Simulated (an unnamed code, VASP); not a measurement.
# One calculation of HfMoC2, two programs

File INCAR:

```
ALGO = Normal
EDIFF = 1E-6
ENCUT = 520
GGA = PE
ISIF = 2
ISMEAR = -1
LASPH = T
LCHARG = F
LREAL = F
LWAVE = F
NBANDS = 24
NELM = 80
PREC = Accurate
SIGMA = 0.1
```

KPOINTS

```
k-points
0
Gamma
  5 5 4
```

File POSCAR:

```
HfMoC2
1.0
    3.2724359501     -0.0401567056      0.0518761732
   -0.0401567056      3.2600153178     -0.0113087854
    0.0729111150     -0.0158863894      4.5118948558
Hf Mo C
1 1 2
Direct
    0.0187300000      0.9801900000      0.9896300000
    0.5213800000      0.4956300000      0.5022600000
    0.9961900000      0.0183800000      0.4696800000
    0.4756000000      0.5198300000      0.0385700000
```

Input for the unnamed code:

```yaml
crystal:
  lattice:
    - [3.2724359501246125, -0.04015670561386462, 0.05187617320384258]
    - [-0.04015670561386462, 3.2600153178070292, -0.011308785392380434]
    - [0.07291111503200812, -0.01588638939974789, 4.511894855751854]
  atoms:
    - { symbol: Hf, position: [0.01873, 0.98019, 0.98963] }
    - { symbol: Mo, position: [0.52138, 0.49563, 0.50226] }
    - { symbol: C, position: [0.99619, 0.01838, 0.46968] }
    - { symbol: C, position: [0.4756, 0.51983, 0.03857] }
basis:
  ecutwfc: 540.0
  xc_grid: 2
kpoints:
  mp_grid:
    grid: [5, 5, 4]
hamiltonian:
  xc: pbe
scf:
  convergence:
    dr2_threshold: 1.0e-09
  occupations:
    method: fermi_dirac
    width: 0.1
output:
  forces: true
  stress: true
```

The cell comes from a database or a generator and needn't be the stable form of this composition.

Alike in both runs: task single point; functional PBE; k mesh 5 × 5 × 4; occupations fermi-dirac, width 0.1 eV; no spin polarisation.

|  | VASP | unnamed code |
| --- | --- | --- |
| version | VASP 6.6.1 | unnamed code |
| potentials or method | VASP PAW PBE potentials, release 64 (Hf_pv, Mo_sv, C) | plane waves, PAW |
| plane-wave cutoff (eV) | 520 | 540 |
| valence electrons in the cell | 32 | 48 |

|  | VASP | unnamed code | unnamed code less VASP |
| --- | --- | --- | --- |
| pressure (GPa) | -9.5 | -9.3 | +0.16 |
| largest component of the traceless stress (GPa) | 7.69 | 7.59 | -0.104 |
| rms of the force components (eV/Å) | 1.020 | 1.020 | 0.0000 |

Atom by atom the forces differ by 0.006 eV/Å (rms over components). The functional is the same, so the differences come from potentials, cutoffs and numerics. The two sets of potentials don't hold the same shells in valence. The unnamed code warned: «stress_scf_threshold_loose».

Caveats: the k mesh is coarse (spacing up to 0.39 Å⁻¹), so the values aren't converged; forces of over 1 eV/Å show positions far from the minimum, so gaps and moduli don't describe the material at rest. Spin-orbit coupling is left out, which matters for the levels of Hf.
